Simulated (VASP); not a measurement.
# Nd3Hf (Pm-3m) in VASP: reference runs

Aim: a first look at Nd3Hf with PBE, on the cell as given.

Program: VASP 6.6.1. These are calculated values, not measurements. Logs are shortened: lines on timing, memory, paths and dates and some standing lists are left out, and cuts for length are marked.

## (1) Starting point

The structure is cubic, space group Pm-3m (No. 221). The conventional cell has a = 5.001 Å, b = 5.001 Å, c = 5.001 Å, α = 90.00°, β = 90.00°, γ = 90.00°. Hf (site symmetry m-3m) has 12 Nd at 3.54 Å as nearest neighbours. Around Nd (site symmetry 4/mmm) lie 4 Hf at 3.54 Å and 8 Nd at 3.54 Å.

The cell comes from a database or a generator and needn't be the stable form of this composition.

## (2) Single point, PBE, collinear spin, ferromagnetic start

INCAR reads:

```
ALGO     = Normal         # electronic algorithm
EDIFF    = 1E-7           # SCF threshold, eV
ENCUT    = 520            # plane-wave cutoff, eV
GGA      = PE             # functional
ISIF     = 2              # what is computed and relaxed
ISMEAR   = -1             # smearing method
ISPIN    = 2              # spin polarisation
LASPH    = T              # aspherical terms in the spheres
LCHARG   = T              # write CHGCAR
LELF     = T              # ELF
LMAXMIX  = 6              # l up to which the mixer works
LORBIT   = 11             # projections on sites
LREAL    = F              # projectors in reciprocal space
LVHAR    = T            
LWAVE    = F              # write WAVECAR
MAGMOM   = 0 3 3 3        # initial moments
NBANDS   = 38             # bands
NELM     = 120            # most SCF steps
PREC     = Accurate       # precision mode
SIGMA    = 0.05           # smearing width, eV
```

KPOINTS reads:

```
k-points
0
Gamma
  6 6 6
```

POSCAR reads:

```
Nd3Hf
1.0
    5.0005290000      0.0000000000      0.0000000000
    0.0000000000      5.0005290000      0.0000000000
    0.0000000000      0.0000000000      5.0005290000
Hf Nd
1 3
Direct
    0.0000000000      0.0000000000      0.0000000000
    0.5000000000      0.5000000000      0.0000000000
    0.5000000000      0.0000000000      0.5000000000
    0.0000000000      0.5000000000      0.5000000000
```

Potentials or basis: VASP PAW PBE potentials, release 64 (Hf_pv, Nd).

Launch:

```
> cat potpaw_PBE.64/Hf_pv/POTCAR potpaw_PBE.64/Nd/POTCAR > POTCAR
> mpirun -np 1 vasp_std > vasp.out
```

OUTCAR:

```text
EDIFF = 1E-7
   ENCUT = 520
   GGA = PE
   ISIF = 2
   ISMEAR = -1
   ISPIN = 2
   LASPH = T
   LORBIT = 11
   LREAL = F
   NELM = 120
   PREC = Accurate

 ion  position               nearest neighbor table
   1  0.000  0.000  0.000-   2 3.54   3 3.54   4 3.54   3 3.54   4 3.54   2 3.54   4 3.54   4 3.54
                             2 3.54   3 3.54   3 3.54   2 3.54
   2  0.500  0.500  0.000-   1 3.54   3 3.54   4 3.54   3 3.54   4 3.54   1 3.54   3 3.54   3 3.54
                             1 3.54   4 3.54   4 3.54   1 3.54
   3  0.500  0.000  0.500-   1 3.54   2 3.54   4 3.54   1 3.54   2 3.54   2 3.54   4 3.54   2 3.54
                             1 3.54   4 3.54   1 3.54   4 3.54
   4  0.000  0.500  0.500-   1 3.54   2 3.54   3 3.54   1 3.54   2 3.54   1 3.54   3 3.54   1 3.54
                             2 3.54   3 3.54   2 3.54   3 3.54

  LATTYP: Found a simple cubic cell.
 ALAT       =     5.0005290000

  Lattice vectors:

 A1 = (   5.0005290000,   0.0000000000,   0.0000000000)
 A2 = (   0.0000000000,   5.0005290000,   0.0000000000)
 A3 = (   0.0000000000,   0.0000000000,   5.0005290000)

Analysis of symmetry for initial positions (statically):
=====================================================================
 Subroutine PRICEL returns:
 Original cell was already a primitive cell.

 Routine SETGRP: Setting up the symmetry group for a
 simple cubic supercell.

 Subroutine GETGRP returns: Found 48 space group operations
 (whereof 48 operations were pure point group operations)
 out of a pool of 48 trial point group operations.

The static configuration has the point symmetry O_h .

Analysis of symmetry for dynamics (positions and initial velocities):
=====================================================================
 Subroutine PRICEL returns:
 Original cell was already a primitive cell.

 Routine SETGRP: Setting up the symmetry group for a
 simple cubic supercell.

 Subroutine GETGRP returns: Found 48 space group operations
 (whereof 48 operations were pure point group operations)
 out of a pool of 48 trial point group operations.

The dynamic configuration has the point symmetry O_h .

Analysis of structural, dynamic, and magnetic symmetry:
=====================================================================
 Subroutine PRICEL returns:
 Original cell was already a primitive cell.

 Routine SETGRP: Setting up the symmetry group for a
 simple cubic supercell.

 Subroutine GETGRP returns: Found 48 space group operations
 (whereof 48 operations were pure point group operations)
 out of a pool of 48 trial point group operations.

The overall configuration has the point symmetry O_h .

 Subroutine INISYM returns: Found 48 space group operations
 (whereof 48 operations are pure point group operations),
 and found     1 'primitive' translations

----------------------------------------------------------------------------------------

                                     Primitive cell

  volume of cell :     125.0397

  direct lattice vectors                    reciprocal lattice vectors
     5.000529000  0.000000000  0.000000000     0.199978842  0.000000000  0.000000000
     0.000000000  5.000529000  0.000000000     0.000000000  0.199978842  0.000000000
     0.000000000  0.000000000  5.000529000     0.000000000  0.000000000  0.199978842

  length of vectors
     5.000529000  5.000529000  5.000529000     0.199978842  0.199978842  0.199978842

  position of ions in fractional coordinates (direct lattice)
     0.000000000  0.000000000  0.000000000
     0.500000000  0.500000000  0.000000000
     0.500000000  0.000000000  0.500000000
     0.000000000  0.500000000  0.500000000

  ion indices of the primitive-cell ions
   primitive index   ion index
                 1           1
                 2           2
                 3           3
                 4           4

----------------------------------------------------------------------------------------

 KPOINTS: k-points

Automatic generation of k-mesh.
 Grid dimensions read from file:
 generate k-points for:    6    6    6

 Generating k-lattice:

  Cartesian coordinates                     Fractional coordinates (reciprocal lattice)
     0.033329807  0.000000000  0.000000000     0.166666667  0.000000000  0.000000000
     0.000000000  0.033329807  0.000000000     0.000000000  0.166666667  0.000000000
     0.000000000  0.000000000  0.033329807     0.000000000  0.000000000  0.166666667

  Length of vectors
     0.033329807  0.033329807  0.033329807

  Shift w.r.t. Gamma in fractional coordinates (k-lattice)
     0.000000000  0.000000000  0.000000000

 Subroutine IBZKPT returns following result:
 ===========================================

 Found     20 irreducible k-points:

 Following reciprocal coordinates:
            Coordinates               Weight
  0.000000  0.000000  0.000000      1.000000
  0.166667  0.000000  0.000000      6.000000
  0.333333  0.000000  0.000000      6.000000
  0.500000  0.000000  0.000000      3.000000
  0.166667  0.166667  0.000000     12.000000
  0.333333  0.166667  0.000000     24.000000
[... 12 lines left out ...]
  0.500000  0.500000  0.333333      6.000000
  0.500000  0.500000  0.500000      1.000000
   k-points           NKPTS =     20   k-points in BZ     NKDIM =     20   number of bands    NBANDS=     38
   number of dos      NEDOS =    301   number of ions     NIONS =      4
   total plane-waves  NPLWV =  64000
   dimension x,y,z NGX =    40 NGY =   40 NGZ =   40
   dimension x,y,z NGXF=    80 NGYF=   80 NGZF=   80
   ions per type =               1   3
   NGX,Y,Z   is equivalent  to a cutoff of  13.30, 13.30, 13.30 a.u.
   NGXF,Y,Z  is equivalent  to a cutoff of  26.60, 26.60, 26.60 a.u.
 SYSTEM =  unknown system
   PREC   = accura    normal or accurate (medium, high low for compatibility)
   ISTART =      0    job   : 0-new  1-cont  2-samecut
   ICHARG =      2    charge: 1-file 2-atom 10-const
   ISPIN  =      2    spin polarized calculation?
   LNONCOLLINEAR =      F non collinear calculations
   LSORBIT =      F    spin-orbit coupling
   LASPH  =      T    aspherical Exc in radial PAW
   ENCUT  =  520.0 eV  38.22 Ry    6.18 a.u.   9.30  9.30  9.30*2*pi/ulx,y,z
   NELM   =    120;   NELMIN=  2; NELMDL= -5     # of ELM steps
   EDIFF  = 0.1E-06   stopping-criterion for ELM
   LREAL  =      F    real-space projection
   EDIFFG = 0.1E-05   stopping-criterion for IOM
   NSW    =      0    number of steps for IOM
   IBRION =     -1    ionic relax: 0-MD 1-quasi-New 2-CG
   NFREE  =      0    steps in history (QN), initial steepest desc. (CG)
   ISIF   =      2    stress and relaxation
   ISYM   =      2    0-nonsym 1-usesym 2-fastsym
   POTIM  = 0.5000    time-step for ionic-motion
   TEBEG  =    0.0;   TEEND  =   0.0 temperature during run
   PSTRESS=    0.0 pullay stress
   NELECT =      52.0000    total number of electrons
   NUPDOWN=      -1.0000    fix difference up-down
   EMIN   =  10.00;   EMAX   =-10.00  energy-range for DOS
   EFERMI =   0.00;   METHOD = LEGACY
   ISMEAR =    -1;   SIGMA  =   0.05  broadening in eV -4-tet -1-fermi 0-gaus
   EFERMI_NEDOS =   21; number of points for ismear=-14 and -15
   IALGO  =     38    algorithm
   IMIX   =      4    mixing-type and parameters
     AMIX     =   0.40;   BMIX     =  1.00
     AMIX_MAG =   1.60;   BMIX_MAG =  1.00
  volume/ion in A,a.u.               =      31.26       210.95
  Fermi-wavevector in a.u.,A,eV,Ry     =   1.221968  2.309186 20.316313  1.493207
  Thomas-Fermi vector in A             =   2.357132
   LORBIT       =     11    0 simple, 1 ext, 2 COOP (PROOUT), +10 PAW based schemes
   GGA     = PE    functional components
   LHFCALC =     F    Hartree Fock is set to
   AEXX    =    0.0000 exact exchange contribution
   IVDW    =     0    specifies the selected vdW correction
   LEPSILON=     F    determine dielectric tensor
   LRPA    =     F    only Hartree local field effects (RPA)
 spin polarized calculation
  energy-cutoff  :      520.00
  volume of cell :      125.04
 maximum number of plane-waves:      3407
 NGX is ok and might be reduce to    40
   NGX = 19   NGY = 19   NGZ = 19

 number of electron      52.0000028 magnetization       9.5817694

 number of electron      51.9999991 magnetization      12.0213332

 Free energy of the ion-electron system (eV)
  ---------------------------------------------------
  ext. energy  EPLUGINS =         0.00000000
  ---------------------------------------------------
  free energy    TOTEN  =       -28.70782972 eV

  energy without entropy =      -28.60300276  energy(sigma->0) =      -28.65541624

 E-fermi :   4.6212     XC(G=0): -10.1852

 val. band max:        4.6192741707   @ k =   0.3333   0.1667   0.1667
 cond. band min:       4.6222538031   @ k =   0.3333   0.1667   0.0000
 fundamental gap:      0.0029796323
 Fermi energy:         4.6211800029

 spin component 1

 k-point     1 :       0.0000    0.0000    0.0000
  band No.  band energies     occupation
      1     -32.5919      1.00000
      2     -32.3920      1.00000
      3     -32.3920      1.00000
      4     -26.5190      1.00000
      5     -26.5190      1.00000
      6     -26.5190      1.00000
[... 30 lines left out ...]
     37       4.9906      0.00062
     38       4.9910      0.00061

 k-point     2 :       0.1667    0.0000    0.0000
  band No.  band energies     occupation
      1     -32.5804      1.00000
      2     -32.4039      1.00000
      3     -32.3917      1.00000
      4     -26.5189      1.00000
      5     -26.5189      1.00000
      6     -26.5187      1.00000
[... 30 lines left out ...]
     37       4.9857      0.00068
     38       5.0078      0.00044
[... 695 lines left out ...]
     37       5.1204      0.00005
     38       5.1309      0.00004

 k-point    20 :       0.5000    0.5000    0.5000
  band No.  band energies     occupation
      1     -32.4573      1.00000
      2     -32.4573      1.00000
      3     -32.4573      1.00000
      4     -26.5212      1.00000
      5     -26.5212      1.00000
      6     -26.5212      1.00000
[... 30 lines left out ...]
     37       5.1765      0.00002
     38       5.1792      0.00001
 Fermi energy:         4.6211800029

 spin component 2

 k-point     1 :       0.0000    0.0000    0.0000
  band No.  band energies     occupation
      1     -31.0189      1.00000
      2     -30.8005      1.00000
      3     -30.8005      1.00000
      4     -26.3796      1.00000
      5     -26.3796      1.00000
      6     -26.3796      1.00000
[... 30 lines left out ...]
     37       6.9050      0.00000
     38       7.1408      0.00000

 k-point     2 :       0.1667    0.0000    0.0000
  band No.  band energies     occupation
      1     -31.0064      1.00000
      2     -30.8136      1.00000
      3     -30.8003      1.00000
      4     -26.3795      1.00000
      5     -26.3795      1.00000
      6     -26.3792      1.00000
[... 30 lines left out ...]
     37       6.9195      0.00000
     38       7.0519      0.00000
[... 695 lines left out ...]
     37       6.9879      0.00000
     38       7.0482      0.00000

 k-point    20 :       0.5000    0.5000    0.5000
  band No.  band energies     occupation
      1     -30.8718      1.00000
      2     -30.8718      1.00000
      3     -30.8718      1.00000
      4     -26.3817      1.00000
      5     -26.3817      1.00000
      6     -26.3817      1.00000
[... 30 lines left out ...]
     37       7.0258      0.00000
     38       7.0258      0.00000

------------------------ aborting loop because EDIFF is reached ----------------------------------------

  FORCE on cell =-STRESS in cart. coord.  units (eV):
  Direction    XX          YY          ZZ          XY          YZ          ZX
  --------------------------------------------------------------------------------------
  -------------------------------------------------------------------------------------
  Total       -1.4090546     -1.4090546     -1.4090546     -0.0000000      0.0000000      0.0000000
  in kB      -18.0547110    -18.0547110    -18.0547110     -0.0000000      0.0000000      0.0000000
  external PRESSURE =     -18.0547110 kB  Pullay stress =       0.0000000 kB

 VOLUME and BASIS-vectors are now :
 -----------------------------------------------------------------------------
  energy-cutoff  :      520.00
  volume of cell :      125.04
      direct lattice vectors                 reciprocal lattice vectors
     5.000529000  0.000000000  0.000000000     0.199978842  0.000000000  0.000000000
     0.000000000  5.000529000  0.000000000     0.000000000  0.199978842  0.000000000
     0.000000000  0.000000000  5.000529000     0.000000000  0.000000000  0.199978842

 POSITION                                       TOTAL-FORCE (eV/Angst)
 -----------------------------------------------------------------------------------
      0.00000      0.00000      0.00000         0.000000      0.000000      0.000000
      2.50026      2.50026      0.00000         0.000000      0.000000      0.000000
      2.50026      0.00000      2.50026         0.000000      0.000000      0.000000
      0.00000      2.50026      2.50026         0.000000      0.000000      0.000000
 -----------------------------------------------------------------------------------
    total drift:                                0.000000     -0.000000     -0.000000

  FREE ENERGIE OF THE ION-ELECTRON SYSTEM (eV)
  ---------------------------------------------------
  free  energy   TOTEN  =       -28.7078297213 eV

  energy  without entropy=      -28.6030027610  energy(sigma->0) =      -28.65541624

 total charge

# of ion       s       p       d       f       tot
--------------------------------------------------
    1        0.416   6.189   1.415   0.000   8.020
    2        2.023   5.353   0.591   3.237  11.204
    3        2.023   5.353   0.591   3.237  11.204
    4        2.023   5.353   0.591   3.237  11.204
--------------------------------------------------
tot          6.485  22.248   3.188   9.711  41.632

 magnetization (x)

# of ion       s       p       d       f       tot
--------------------------------------------------
    1       -0.003   0.064   0.232   0.000   0.293
    2       -0.007  -0.094   0.154   3.188   3.242
    3       -0.007  -0.094   0.154   3.188   3.242
    4       -0.007  -0.094   0.154   3.188   3.242
--------------------------------------------------
tot         -0.023  -0.216   0.694   9.565  10.019
```

It took 7.6 min on 1 thread of Intel Xeon 6975P-C (Granite Rapids), shared host; peak memory 0.4 GiB.

What came out:

| Item | Value |
| --- | --- |
| Free energy | -28.7078 eV |
| Pressure | -1.8 GPa |
| Band gap on the k mesh | none (metal or under the smearing width) |
| Net moment | 12.02 μB per cell |
| Site moments | Hf +0.29; Nd +3.24 μB |
| Valence electrons inside the program's atomic spheres | Hf 8.02; Nd 11.20 |

Caveat: the magnetic or orbital state may not be the lowest; without U or exact exchange the f levels are misplaced, which can close gaps and shift moments and volumes. The state reached can hang on the start; a lower one may exist.
